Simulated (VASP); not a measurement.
# MnV (P4mm) in VASP: notebook

The runs below take MnV through single point, with PBEsol.

Everything below comes from runs of VASP 6.6.1. Logs are shortened: lines on timing, memory, paths and dates and some standing lists are left out, and cuts for length are marked.

## (1) The cell of the first run

Symmetry: P4mm, No. 99, tetragonal system. The conventional cell has a = 2.900 Å, b = 2.900 Å, c = 2.900 Å, α = 90.00°, β = 90.00°, γ = 90.00°. Mn (site symmetry 4mm) has 8 V at 2.40 to 2.63 Å and 6 Mn at 2.90 Å within 3.2 Å. V (site symmetry 4mm) has 8 Mn at 2.40 to 2.63 Å and 6 V at 2.90 Å within 3.2 Å.

## (2) Single point, PBEsol, collinear spin, ferromagnetic start

INCAR

```
PREC     = Accurate       # precision mode
ENCUT    = 520            # plane-wave cutoff, eV
EDIFF    = 1E-6           # SCF threshold, eV
ISMEAR   = -1             # smearing method
SIGMA    = 0.15           # smearing width, eV
LREAL    = False          # projectors in reciprocal space
LASPH    = True           # aspherical terms in the spheres
NELM     = 150            # most SCF steps
ALGO     = Normal         # electronic algorithm
ISIF     = 2              # what is computed and relaxed
LWAVE    = False          # write WAVECAR
LCHARG   = False          # write CHGCAR
ISPIN    = 2              # spin polarisation
MAGMOM   = 4 1.5          # initial moments
LORBIT   = 11             # projections on sites
LMAXMIX  = 4              # l up to which the mixer works
GGA      = PS             # functional
NBANDS   = 24             # bands
```

KPOINTS

```
regular mesh
0
Gamma
  10 10 10
```

POSCAR

```
MnV
1.0
    2.9000000000      0.0000000000      0.0000000000
    0.0000000000      2.9000000000      0.0000000000
    0.0000000000      0.0000000000      2.9000000000
Mn V
1 1
Direct
    0.0000000000      0.0000000000     -0.0689655172
    0.5000000000      0.5000000000      0.5000000000
```

Potentials or basis: VASP PAW PBE potentials, release 64 (Mn_pv, V_sv).

Launch:

```
> cat potpaw_PBE.64/Mn_pv/POTCAR potpaw_PBE.64/V_sv/POTCAR > POTCAR
> mpirun -np 1 vasp_std > vasp.out
```

OUTCAR:

```text
PREC = Accurate
   ENCUT = 520
   EDIFF = 1E-6
   ISMEAR = -1
   LREAL = False
   LASPH = True
   NELM = 150
   ISIF = 2
   ISPIN = 2
   LORBIT = 11
   GGA = PS

 ion  position               nearest neighbor table
   1  0.000  0.000  0.931-   2 2.40   2 2.40   2 2.40   2 2.40   2 2.63   2 2.63   2 2.63   2 2.63

   2  0.500  0.500  0.500-   1 2.40   1 2.40   1 2.40   1 2.40   1 2.63   1 2.63   1 2.63   1 2.63

  LATTYP: Found a simple cubic cell.
 ALAT       =     2.9000000000

  Lattice vectors:

 A1 = (   2.9000000000,   0.0000000000,   0.0000000000)
 A2 = (   0.0000000000,   2.9000000000,   0.0000000000)
 A3 = (   0.0000000000,   0.0000000000,   2.9000000000)

Analysis of symmetry for initial positions (statically):
=====================================================================
 Subroutine PRICEL returns:
 Original cell was already a primitive cell.

 Routine SETGRP: Setting up the symmetry group for a
 simple cubic supercell.

 Subroutine GETGRP returns: Found  8 space group operations
 (whereof  8 operations were pure point group operations)
 out of a pool of 48 trial point group operations.

The static configuration has the point symmetry C_4v.

Analysis of symmetry for dynamics (positions and initial velocities):
=====================================================================
 Subroutine PRICEL returns:
 Original cell was already a primitive cell.

 Routine SETGRP: Setting up the symmetry group for a
 simple cubic supercell.

 Subroutine GETGRP returns: Found  8 space group operations
 (whereof  8 operations were pure point group operations)
 out of a pool of 48 trial point group operations.

The dynamic configuration has the point symmetry C_4v.

Analysis of structural, dynamic, and magnetic symmetry:
=====================================================================
 Subroutine PRICEL returns:
 Original cell was already a primitive cell.

 Routine SETGRP: Setting up the symmetry group for a
 simple cubic supercell.

 Subroutine GETGRP returns: Found  8 space group operations
 (whereof  8 operations were pure point group operations)
 out of a pool of 48 trial point group operations.

The overall configuration has the point symmetry C_4v.

 Subroutine INISYM returns: Found  8 space group operations
 (whereof  8 operations are pure point group operations),
 and found     1 'primitive' translations

----------------------------------------------------------------------------------------

                                     Primitive cell

  volume of cell :      24.3890

  direct lattice vectors                    reciprocal lattice vectors
     2.900000000  0.000000000  0.000000000     0.344827586  0.000000000  0.000000000
     0.000000000  2.900000000  0.000000000     0.000000000  0.344827586  0.000000000
     0.000000000  0.000000000  2.900000000     0.000000000  0.000000000  0.344827586

  length of vectors
     2.900000000  2.900000000  2.900000000     0.344827586  0.344827586  0.344827586

  position of ions in fractional coordinates (direct lattice)
     0.000000000  0.000000000  0.931034483
     0.500000000  0.500000000  0.500000000

  ion indices of the primitive-cell ions
   primitive index   ion index
                 1           1
                 2           2

----------------------------------------------------------------------------------------

 KPOINTS: regular mesh

Automatic generation of k-mesh.
 Grid dimensions read from file:
 generate k-points for:   10   10   10

 Generating k-lattice:

  Cartesian coordinates                     Fractional coordinates (reciprocal lattice)
     0.034482759  0.000000000  0.000000000     0.100000000  0.000000000  0.000000000
     0.000000000  0.034482759  0.000000000     0.000000000  0.100000000  0.000000000
     0.000000000  0.000000000  0.034482759     0.000000000  0.000000000  0.100000000

  Length of vectors
     0.034482759  0.034482759  0.034482759

  Shift w.r.t. Gamma in fractional coordinates (k-lattice)
     0.000000000  0.000000000  0.000000000

 Subroutine IBZKPT returns following result:
 ===========================================

 Found    126 irreducible k-points:

 Following reciprocal coordinates:
            Coordinates               Weight
  0.000000  0.000000  0.000000      1.000000
  0.100000  0.000000  0.000000      4.000000
  0.000000  0.000000  0.100000      2.000000
  0.200000  0.000000  0.000000      4.000000
  0.000000  0.000000  0.200000      2.000000
  0.300000  0.000000  0.000000      4.000000
[... 16 lines left out ...]
  0.500000  0.100000  0.000000      4.000000
  0.000000  0.500000  0.100000      4.000000
 [... further k-points ...]
   k-points           NKPTS =    126   k-points in BZ     NKDIM =    126   number of bands    NBANDS=     24
   number of dos      NEDOS =    301   number of ions     NIONS =      2
   total plane-waves  NPLWV =  13824
   dimension x,y,z NGX =    24 NGY =   24 NGZ =   24
   dimension x,y,z NGXF=    48 NGYF=   48 NGZF=   48
   ions per type =               1   1
   NGX,Y,Z   is equivalent  to a cutoff of  13.76, 13.76, 13.76 a.u.
   NGXF,Y,Z  is equivalent  to a cutoff of  27.52, 27.52, 27.52 a.u.
 SYSTEM =  unknown system
   PREC   = accura    normal or accurate (medium, high low for compatibility)
   ISTART =      0    job   : 0-new  1-cont  2-samecut
   ICHARG =      2    charge: 1-file 2-atom 10-const
   ISPIN  =      2    spin polarized calculation?
   LNONCOLLINEAR =      F non collinear calculations
   LSORBIT =      F    spin-orbit coupling
   LASPH  =      T    aspherical Exc in radial PAW
   ENCUT  =  520.0 eV  38.22 Ry    6.18 a.u.   5.39  5.39  5.39*2*pi/ulx,y,z
   NELM   =    150;   NELMIN=  2; NELMDL= -5     # of ELM steps
   EDIFF  = 0.1E-05   stopping-criterion for ELM
   LREAL  =      F    real-space projection
   EDIFFG = 0.1E-04   stopping-criterion for IOM
   NSW    =      0    number of steps for IOM
   IBRION =     -1    ionic relax: 0-MD 1-quasi-New 2-CG
   NFREE  =      0    steps in history (QN), initial steepest desc. (CG)
   ISIF   =      2    stress and relaxation
   ISYM   =      2    0-nonsym 1-usesym 2-fastsym
   POTIM  = 0.5000    time-step for ionic-motion
   TEBEG  =    0.0;   TEEND  =   0.0 temperature during run
   PSTRESS=    0.0 pullay stress
   NELECT =      26.0000    total number of electrons
   NUPDOWN=      -1.0000    fix difference up-down
   EMIN   =  10.00;   EMAX   =-10.00  energy-range for DOS
   EFERMI =   0.00;   METHOD = LEGACY
   ISMEAR =    -1;   SIGMA  =   0.15  broadening in eV -4-tet -1-fermi 0-gaus
   EFERMI_NEDOS =   21; number of points for ismear=-14 and -15
   IALGO  =     38    algorithm
   IMIX   =      4    mixing-type and parameters
     AMIX     =   0.40;   BMIX     =  1.00
     AMIX_MAG =   1.60;   BMIX_MAG =  1.00
  volume/ion in A,a.u.               =      12.19        82.29
  Fermi-wavevector in a.u.,A,eV,Ry     =   1.672379  3.160337 38.053459  2.796850
  Thomas-Fermi vector in A             =   2.757536
   LORBIT       =     11    0 simple, 1 ext, 2 COOP (PROOUT), +10 PAW based schemes
   GGA     = PS    functional components
   LHFCALC =     F    Hartree Fock is set to
   AEXX    =    0.0000 exact exchange contribution
   IVDW    =     0    specifies the selected vdW correction
   LEPSILON=     F    determine dielectric tensor
   LRPA    =     F    only Hartree local field effects (RPA)
 spin polarized calculation
  energy-cutoff  :      520.00
  volume of cell :       24.39
 maximum number of plane-waves:       691
 NGX is ok and might be reduce to    24
   NGX = 11   NGY = 11   NGZ = 11

 number of electron      25.9999999 magnetization      -0.0211343

 number of electron      26.0000000 magnetization       0.0000666

 Free energy of the ion-electron system (eV)
  ---------------------------------------------------
  ext. energy  EPLUGINS =         0.00000000
  ---------------------------------------------------
  free energy    TOTEN  =       -19.82978837 eV

  energy without entropy =      -19.73959121  energy(sigma->0) =      -19.78468979

 E-fermi :  10.0295     XC(G=0): -13.5226

 val. band max:       10.0130403756   @ k =   0.4000   0.4000   0.0000
 cond. band min:      10.0335668738   @ k =   0.4000   0.1000   0.5000
 fundamental gap:      0.0205264982
 Fermi energy:        10.0294831412

 spin component 1

 k-point     1 :       0.0000    0.0000    0.0000
  band No.  band energies     occupation
      1     -53.9772      1.00000
      2     -37.6574      1.00000
      3     -37.6574      1.00000
      4     -37.6556      1.00000
      5     -27.8137      1.00000
      6     -27.7966      1.00000
[... 16 lines left out ...]
     23      26.7798      0.00000
     24      31.8276      0.00000

 k-point     2 :       0.1000    0.0000    0.0000
  band No.  band energies     occupation
      1     -53.9752      1.00000
      2     -37.6649      1.00000
      3     -37.6561      1.00000
      4     -37.6547      1.00000
      5     -27.8205      1.00000
      6     -27.8125      1.00000
[... 16 lines left out ...]
     23      27.3533      0.00000
     24      31.4756      0.00000

 k-point     3 :       0.0000    0.0000    0.1000
  band No.  band energies     occupation
      1     -53.9751      1.00000
      2     -37.6631      1.00000
      3     -37.6563      1.00000
      4     -37.6563      1.00000
      5     -27.8375      1.00000
      6     -27.7957      1.00000
[... 16 lines left out ...]
     23      27.4071      0.00000
     24      31.6103      0.00000
[... 514 lines left out ...]
 k-point    23 :       0.5000    0.1000    0.0000
  band No.  band energies     occupation
      1     -53.9531      1.00000
      2     -37.7352      1.00000
      3     -37.6539      1.00000
      4     -37.6452      1.00000
      5     -28.0390      1.00000
      6     -27.8112      1.00000
[... 16 lines left out ...]
     23      27.1249      0.00000
     24      29.1296      0.00000

 k-point    24 :       0.0000    0.5000    0.1000
  band No.  band energies     occupation
      1     -53.9532      1.00000
      2     -37.7349      1.00000
      3     -37.6555      1.00000
      4     -37.6433      1.00000
      5     -28.0392      1.00000
      6     -27.8211      1.00000
[... 16 lines left out ...]
     23      27.8682      0.00000
     24      28.1158      0.00000

 [... further k-points ...]

 spin component 2

 k-point     1 :       0.0000    0.0000    0.0000
  band No.  band energies     occupation
      1     -53.9778      1.00000
      2     -37.6567      1.00000
      3     -37.6567      1.00000
      4     -37.6549      1.00000
      5     -27.8143      1.00000
      6     -27.7971      1.00000
[... 16 lines left out ...]
     23      26.7798      0.00000
     24      31.8275      0.00000

 k-point     2 :       0.1000    0.0000    0.0000
  band No.  band energies     occupation
      1     -53.9758      1.00000
      2     -37.6642      1.00000
      3     -37.6554      1.00000
      4     -37.6540      1.00000
      5     -27.8211      1.00000
      6     -27.8131      1.00000
[... 16 lines left out ...]
     23      27.3533      0.00000
     24      31.4755      0.00000

 k-point     3 :       0.0000    0.0000    0.1000
  band No.  band energies     occupation
      1     -53.9757      1.00000
      2     -37.6624      1.00000
      3     -37.6556      1.00000
      4     -37.6556      1.00000
      5     -27.8381      1.00000
      6     -27.7963      1.00000
[... 16 lines left out ...]
     23      27.4070      0.00000
     24      31.6102      0.00000
[... 514 lines left out ...]
 k-point    23 :       0.5000    0.1000    0.0000
  band No.  band energies     occupation
      1     -53.9537      1.00000
      2     -37.7346      1.00000
      3     -37.6532      1.00000
      4     -37.6445      1.00000
      5     -28.0395      1.00000
      6     -27.8117      1.00000
[... 16 lines left out ...]
     23      27.1248      0.00000
     24      29.1296      0.00000

 k-point    24 :       0.0000    0.5000    0.1000
  band No.  band energies     occupation
      1     -53.9538      1.00000
      2     -37.7342      1.00000
      3     -37.6548      1.00000
      4     -37.6426      1.00000
      5     -28.0398      1.00000
      6     -27.8216      1.00000
[... 16 lines left out ...]
     23      27.8681      0.00000
     24      28.1158      0.00000

 [... further k-points ...]
[... 5 lines left out ...]
  --------------------------------------------------------------------------------------
  -------------------------------------------------------------------------------------
  Total       -1.7782590     -1.7782590     -1.9265266      0.0000000      0.0000000      0.0000000
  in kB     -116.8184943   -116.8184943   -126.5585800      0.0000000      0.0000000      0.0000000
  external PRESSURE =    -120.0651895 kB  Pullay stress =       0.0000000 kB

 VOLUME and BASIS-vectors are now :
 -----------------------------------------------------------------------------
  energy-cutoff  :      520.00
  volume of cell :       24.39
      direct lattice vectors                 reciprocal lattice vectors
     2.900000000  0.000000000  0.000000000     0.344827586  0.000000000  0.000000000
     0.000000000  2.900000000  0.000000000     0.000000000  0.344827586  0.000000000
     0.000000000  0.000000000  2.900000000     0.000000000  0.000000000  0.344827586

 POSITION                                       TOTAL-FORCE (eV/Angst)
 -----------------------------------------------------------------------------------
      0.00000      0.00000      2.70000         0.000000      0.000000      1.011445
      1.45000      1.45000      1.45000         0.000000      0.000000     -1.011445
 -----------------------------------------------------------------------------------
    total drift:                                0.000000      0.000000      0.000051

  FREE ENERGIE OF THE ION-ELECTRON SYSTEM (eV)
  ---------------------------------------------------
  free  energy   TOTEN  =       -19.8297883739 eV

  energy  without entropy=      -19.7395912061  energy(sigma->0) =      -19.78468979

 total charge

# of ion       s       p       d       tot
------------------------------------------
    1        0.411   6.355   5.184  11.950
    2        2.350   6.275   3.041  11.666
--------------------------------------------------
tot          2.761  12.630   8.224  23.615

 magnetization (x)

# of ion       s       p       d       tot
------------------------------------------
    1        0.000  -0.000   0.001   0.001
    2       -0.000  -0.000  -0.000  -0.000
--------------------------------------------------
tot          0.000  -0.000   0.000   0.000
```

Wall time 2.5 min (1 thread of Oxide Virtual Turin-like, shared host); peak memory 0.2 GiB.

What came out:

* Free energy: -19.8298 eV
* Pressure: -12.0 GPa
* Largest force: 1.011 eV/Å
* Band gap on the k mesh: zero (filled and empty bands overlap)
* Net moment: 0.00 μB per cell
* Valence electrons inside the program's atomic spheres: Mn 11.95; V 11.67

Forces in eV/Å, atoms in the order of the input:
```
Mn   0.000  0.000  1.011
V    0.000  0.000 -1.011
```

Caveat: the PAW data sets were made with another functional, which shifts forces and pressure a little.

(Continued in part 2 of 2.)
